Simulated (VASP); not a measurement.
# A VASP study of ZnCu3H6Cl2O6 (Herbertsmithite) (r2SCAN): structure first, properties next, part 3 of 7

Aim: relax ZnCu3H6Cl2O6 (Herbertsmithite) with r2SCAN, compute its properties on that cell and hold them against experiment. The start is a cell from a database of measured crystal structures.

VASP 6.6.1; r2SCAN, no spin polarisation; plane waves and PAW (Zn, Cu, H, Cl, O).

Still holding for the runs below: This run has no spin polarisation, although Cu can carry a moment. Its electron count is odd, so without a moment it is a metal by construction. Oxides and halides of Cu are often magnetic insulators, and a metal at this level, without U or exact exchange, may be an artefact.

So far. Step 2 (Relaxing cell and atoms (r2SCAN)): It ends with a largest force of 0.007 eV/Å and a pressure of 0.03 GPa. The volume lies -0.3 % from that of the database's start, which holds the thermal and zero-point expansion of its experiment.

### Step 3. Density, ELF and potential (r2SCAN)

The relaxed cell gets a fresh self-consistent run, on a basis set for its own volume, to fix the density and to check the remaining stress.

INCAR reads:

```
SYSTEM = ZnCu3H6Cl2O6
PREC = Accurate
ENCUT = 520
EDIFF = 1E-06
NELM = 100
ISMEAR = 0
SIGMA = 0.05
LREAL = .FALSE.
ALGO = Normal
METAGGA = R2SCAN
LASPH = .TRUE.
NBANDS = 68
LORBIT = 11
LWAVE = .FALSE.
LCHARG = .TRUE.
ISIF = 2
LELF = .TRUE.
LVHAR = .TRUE.
```

POSCAR reads:

```
ZnCu3H6Cl2O6
1.0
    3.4799448626      2.0091471031      4.5103399292
   -3.4799448626      2.0091471031      4.5103399292
    0.0000000000     -4.0182942063      4.5103399292
Zn Cu H Cl O
1 3 6 2 6
Direct
    0.5000000000      0.5000000000      0.5000000000
    0.5000000000      0.5000000000      0.0000000000
    0.0000000000      0.5000000000      0.5000000000
    0.5000000000      0.0000000000      0.5000000000
    0.2207400231      0.8188594104      0.2207400231
    0.2207400231      0.2207400231      0.8188594104
    0.8188594104      0.2207400231      0.2207400231
    0.7792599769      0.1811405896      0.7792599769
    0.1811405896      0.7792599769      0.7792599769
    0.7792599769      0.7792599769      0.1811405896
    0.1791796702      0.1791796702      0.1791796702
    0.8208203298      0.8208203298      0.8208203298
    0.2654830559      0.6397545405      0.2654830559
    0.2654830559      0.2654830559      0.6397545405
    0.6397545405      0.2654830559      0.2654830559
    0.7345169441      0.3602454595      0.7345169441
    0.3602454595      0.7345169441      0.7345169441
    0.7345169441      0.7345169441      0.3602454595
```

KPOINTS reads:

```
Automatic mesh
0
Gamma
5 5 5
0 0 0
```

PAW data sets: Zn, Cu, H, Cl and O (PBE family, release 64).

Launch:

```
$ mpirun -np 8 vasp_std
```

Log:

```text
[banner, memory and clock lines left out]
running    8 mpi-ranks, on    1 nodes
 distrk:  each k-point on    8 cores,    1 groups
 distr:  one band on    1 cores,    8 groups

 POSCAR found type information on POSCAR ZnCuH ClO
 POSCAR found :  5 types and      18 ions
 [... a notice as in an earlier step ...]

 [... a notice as in an earlier step ...]

 [... a notice as in an earlier step ...]

 LDA part: xc-table for (None), standard interpolation
|                                                                             |
|           W    W    AA    RRRRR   N    N  II  N    N   GGGG   !!!           |
|           W    W   A  A   R    R  NN   N  II  NN   N  G    G  !!!           |
|           W    W  A    A  R    R  N N  N  II  N N  N  G       !!!           |
|           W WW W  AAAAAA  RRRRR   N  N N  II  N  N N  G  GGG   !            |
|           WW  WW  A    A  R   R   N   NN  II  N   NN  G    G                |
|           W    W  A    A  R    R  N    N  II  N    N   GGGG   !!!           |
|                                                                             |
|     The number of bands has been changed from the values supplied in        |
|     The orbitals not found in the WAVECAR file will be initialized with     |
|     random numbers, which is usually adequate. For correlated               |
|     calculations, however, you should redo the groundstate calculation.     |
|     I found NBANDS = 68. Now, NBANDS = 72.                                  |
|                                                                             |

 POSCAR, INCAR and KPOINTS ok, starting setup
 FFT: planning ... GRIDC
 FFT: planning ... GRID_SOFT
 FFT: planning ... GRID
 WAVECAR not read
 entering main loop
       N       E                     dE             d eps       ncg     rms          rms(c)
DAV:   1     0.121969576479E+04    0.12197E+04   -0.44298E+04  2752   0.176E+03
DAV:   2     0.993382628149E+02   -0.11204E+04   -0.10060E+04  2856   0.484E+02
DAV:   3    -0.144843670199E+03   -0.24418E+03   -0.23279E+03  3088   0.225E+02
DAV:   4    -0.165256410996E+03   -0.20413E+02   -0.20033E+02  3904   0.699E+01
DAV:   5    -0.165889319731E+03   -0.63291E+00   -0.63088E+00  3856   0.128E+01    0.250E+01
DAV:   6    -0.131069105330E+03    0.34820E+02   -0.85234E+01  4072   0.111E+02    0.162E+01
DAV:   7    -0.127240834709E+03    0.38283E+01   -0.21163E+01  3704   0.122E+02    0.835E+00
DAV:   8    -0.127699090204E+03   -0.45826E+00   -0.45704E+00  3432   0.167E+01    0.350E+00
DAV:   9    -0.127717963204E+03   -0.18873E-01   -0.38115E-01  4072   0.903E+00    0.177E+00
DAV:  10    -0.127741215469E+03   -0.23252E-01   -0.14152E-01  3928   0.319E+00    0.469E-01
DAV:  11    -0.127742070873E+03   -0.85540E-03   -0.22024E-02  4240   0.200E+00    0.186E-01
DAV:  12    -0.127742217776E+03   -0.14690E-03   -0.25948E-03  4400   0.735E-01    0.483E-02
DAV:  13    -0.127742375737E+03   -0.15796E-03   -0.96517E-04  3504   0.183E-01    0.449E-02
DAV:  14    -0.127742423659E+03   -0.47922E-04   -0.90537E-05  4360   0.112E-01    0.364E-02
DAV:  15    -0.127742384460E+03    0.39199E-04   -0.61498E-05  4584   0.111E-01    0.612E-03
DAV:  16    -0.127742383831E+03    0.62909E-06   -0.10818E-05  4064   0.224E-02    0.305E-03
DAV:  17    -0.127742382753E+03    0.10783E-05   -0.42152E-07  2136   0.918E-03    0.182E-03
DAV:  18    -0.127742381443E+03    0.13092E-05   -0.20958E-07  1800   0.607E-03    0.700E-04
DAV:  19    -0.127742380669E+03    0.77434E-06   -0.15215E-07  1800   0.415E-03
   1 F= -.12774238E+03 E0= -.12773747E+03  d E =-.982833E-02
```

The job ended after 1.9 min (8 MPI ranks of AMD EPYC 9R45, shared host; peak memory 1.7 GiB; 15 min of CPU time).

Parts of OUTCAR (step 3):

```text
  LATTYP: Found a trigonal (rhomboedric) cell.
 ALAT       =     6.0406832896
 COS(alpha) =     0.3362529735

The static configuration has the point symmetry D_3d.

 Found     19 irreducible k-points:

   k-points           NKPTS =     19   k-points in BZ     NKDIM =     19   number of bands    NBANDS=     72

   ENCUT  =  520.0 eV  38.22 Ry    6.18 a.u.  11.23 11.23 11.23*2*pi/ulx,y,z

   NELECT =     101.0000    total number of electrons

 E-fermi :   1.9297

 k-point     1 :       0.0000    0.0000    0.0000
  band No.  band energies     occupation
    ...
     47       0.8868      2.00000
     48       0.8868      2.00000
     49       0.9340      2.00000
     50       1.8133      1.99900
     51       1.8133      1.99900
     52       2.9172      0.00000
     53       5.0783      0.00000
     54       8.6263      0.00000
     55       8.6263      0.00000
     56       9.2968      0.00000
    ...

 k-point     2 :       0.2000    0.0000   -0.0000
  band No.  band energies     occupation
    ...
     47       0.8868      2.00000
     48       0.9004      2.00000
     49       0.9171      2.00000
     50       1.8072      1.99947
     51       1.8171      1.99855
     52       2.7898      0.00000
     53       5.5151      0.00000
     54       8.2717      0.00000
     55       8.6671      0.00000
     56       9.0771      0.00000
    ...

  Total        0.0238268      0.0238268      0.0249762      0.0000000     -0.0000000      0.0000000
  in kB        0.2017585      0.2017585      0.2114910      0.0000000     -0.0000000      0.0000000
  external PRESSURE =       0.2050027 kB  Pullay stress =       0.0000000 kB

 POSITION                                       TOTAL-FORCE (eV/Angst)
 -----------------------------------------------------------------------------------
      0.00000     -0.00000      6.76551         0.000000      0.000000     -0.000000
      0.00000      2.00915      4.51034        -0.000000      0.000000     -0.000000
     -1.73997     -1.00457      4.51034         0.000000     -0.000000     -0.000000
      1.73997     -1.00457      4.51034         0.000000      0.000000     -0.000000
     -2.08142      1.20171      5.68456        -0.001802      0.001040     -0.001127
      0.00000     -2.40342      5.68456         0.000000     -0.002081     -0.001127
      2.08142      1.20171      5.68456         0.001802      0.001040     -0.001127
      2.08142     -1.20171      7.84646         0.001802     -0.001040      0.001127
     -2.08142     -1.20171      7.84646        -0.001802     -0.001040      0.001127
      0.00000      2.40342      7.84646         0.000000      0.002081      0.001127
      0.00000     -0.00000      2.42448         0.000000     -0.000000      0.001561
      0.00000     -0.00000     11.10654         0.000000      0.000000     -0.001561
     -1.30244      0.75197      5.28035        -0.002633      0.001520     -0.006598
      0.00000     -1.50393      5.28035         0.000000     -0.003041     -0.006598
      1.30244      0.75197      5.28035         0.002633      0.001520     -0.006598
      1.30244     -0.75197      8.25067         0.002633     -0.001520      0.006598
     -1.30244     -0.75197      8.25067        -0.002633     -0.001520      0.006598
      0.00000      1.50393      8.25067         0.000000      0.003041      0.006598
 -----------------------------------------------------------------------------------
    total drift:                                0.000000     -0.000000      0.000000

  FREE ENERGIE OF THE ION-ELECTRON SYSTEM (eV)
  ---------------------------------------------------
  free  energy   TOTEN  =      -127.7423806690 eV

  energy  without entropy=     -127.7325523370  energy(sigma->0) =     -127.73746650

 total charge
# of ion       s       p       d       tot
------------------------------------------
    1        0.371   0.385   9.932  10.688
    2        0.343   0.365   9.134   9.842
    3        0.343   0.365   9.134   9.842
    4        0.343   0.365   9.134   9.842
    5        0.589   0.133   0.000   0.721
    6        0.589   0.133   0.000   0.721
    7        0.589   0.133   0.000   0.721
    8        0.589   0.133   0.000   0.721
    9        0.589   0.133   0.000   0.721
   10        0.589   0.133   0.000   0.721
   11        1.605   3.583   0.000   5.188
   12        1.605   3.583   0.000   5.188
   13        1.568   3.562   0.000   5.129
   14        1.568   3.562   0.000   5.129
   15        1.568   3.562   0.000   5.129
   16        1.568   3.562   0.000   5.129
   17        1.568   3.562   0.000   5.129
   18        1.568   3.562   0.000   5.129
--------------------------------------------------
tot         17.549  30.811  37.333  85.693

[... 3 parts as in an earlier step ...]

[... 7 further parts left out ...]
```

Numbers from this step:

- SCF cycles: 19
- bands: 72
- free energy (TOTEN): -127.7424 eV
- energy at zero smearing: -127.7375 eV
- Fermi energy: 1.930 eV
- pressure: 0.02050 GPa

Valence electrons inside each PAW sphere by angular momentum. Sphere charges, by row:

| atom | s (e) | p (e) | d (e) | tot (e) |
| --- | --- | --- | --- | --- |
| Zn1 | 0.371 | 0.385 | 9.932 | 10.69 |
| Cu2 | 0.343 | 0.365 | 9.134 | 9.842 |
| Cu3 | 0.343 | 0.365 | 9.134 | 9.842 |
| Cu4 | 0.343 | 0.365 | 9.134 | 9.842 |
| H5 | 0.589 | 0.133 | 0 | 0.721 |
| H6 | 0.589 | 0.133 | 0 | 0.721 |
| H7 | 0.589 | 0.133 | 0 | 0.721 |
| H8 | 0.589 | 0.133 | 0 | 0.721 |
| H9 | 0.589 | 0.133 | 0 | 0.721 |
| H10 | 0.589 | 0.133 | 0 | 0.721 |
| Cl11 | 1.605 | 3.583 | 0 | 5.188 |
| Cl12 | 1.605 | 3.583 | 0 | 5.188 |
| O13 | 1.568 | 3.562 | 0 | 5.129 |
| O14 | 1.568 | 3.562 | 0 | 5.129 |
| O15 | 1.568 | 3.562 | 0 | 5.129 |
| O16 | 1.568 | 3.562 | 0 | 5.129 |
| O17 | 1.568 | 3.562 | 0 | 5.129 |
| O18 | 1.568 | 3.562 | 0 | 5.129 |

ELF in the ac plane at fractional y = 0.500, with atoms of Zn and Cu within 0.2 Å of it. It is the smooth field of the valence electrons, not physical close to the nuclei.

Ten even steps from '0' (0.00) to '9' (0.68), each cell a mean:
```
00000121001210000
00000011111110000
00000111112332000
00000011115885200
10000011115997311
21111111112786212
01111110011233210
00111110001111110
00112111000111110
11136631111111112
21159972111111111
00148983111100000
00025652111100000
00001221111100000
01000120012100000
00000120001210000
```
Columns run along a (6.0 Å), rows up along c (6.0 Å). Atoms in or near the plane, at fractional coordinates: Zn at (0.50, 0.50), Cu at (0.50, 0.00), Cu at (0.00, 0.50).

Valence density in the ac plane at fractional y = 0.500, with atoms of Zn and Cu within 0.2 Å of it. It is the smooth field of the valence electrons, not physical close to the nuclei.

Ten steps, logarithmic in the rise over the least value, from '0' (0 e/Å³) to '9' (16 e/Å³), each cell a mean:
```
00000026886210000
00000013564210000
00000011222211000
00000001112332100
10000011112332111
31100123422232234
75211147873222257
97411148996211269
98421126996211148
65322223564211124
22223322222100001
00113332111000000
00011222111000000
00000123321000000
00000147863100000
00000148996200000
```
Columns run along a (6.0 Å), rows up along c (6.0 Å). Atoms in or near the plane, at fractional coordinates: Zn at (0.50, 0.50), Cu at (0.50, 0.00), Cu at (0.00, 0.50).

Electrostatic potential energy in the ac plane at fractional y = 0.500, with atoms of Zn and Cu within 0.2 Å of it. With pseudopotentials it is smooth inside the atoms' cores, unlike the true potential.

Values in eV, 9 rows by 16 columns, each cell a mean:
```
  6   6   5   5   4   1 -11 -29 -37 -34 -15   1   4   5   5   6
  5   5   5   5   4   4   2   0  -5  -5  -1   2   4   5   5   5
  1   3   4   4   3   2   0  -1   0   1   1   0   1   2   1   0
-28 -14  -1   3   2  -4  -9  -8  -8  -6  -1   1   1  -4 -22 -32
-42 -38 -15   0   2  -3  -8  -6  -4  -7  -8   0   2  -2 -23 -41
-21 -20  -8   0   1   1  -1  -6  -7  -8  -6   0   3   3  -1 -12
  3   3   3   3   1   0   1   2   1   1   2   3   4   4   4   4
  5   5   5   5   3   0  -9 -14 -10  -2   3   4   5   5   5   5
  6   6   5   5   3  -5 -28 -41 -40 -29  -8   2   4   5   5   6
```
Columns run along a (6.0 Å; values clipped at the 3rd and 97th percentile), rows up along c (6.0 Å). Atoms in or near the plane, at fractional coordinates: Zn at (0.50, 0.50), Cu at (0.50, 0.00), Cu at (0.00, 0.50).

In this run the pressure is 0.02 GPa, small enough to go on.

(Continued in part 4 of 7.)

[Lines on the potential files, build, host, timing and source positions are cut from VASP's logs without a mark.]

[Logs are printed without paths, hosts, clocks, repeated set-up lines and the standing remarks that a program may print on its own settings, such as how far it seeks lower states.]

[Hosts, paths, dates, database ids (printed as entryN), source tags and the programs' standing remarks are cut or masked in the printed files.]

[A measured line is paired with the nearest computed mode of its activity, which favours agreement.]

[In band tables of VASP the shares of atoms and orbitals are scaled to a sum of 1 inside the atoms' spheres.]
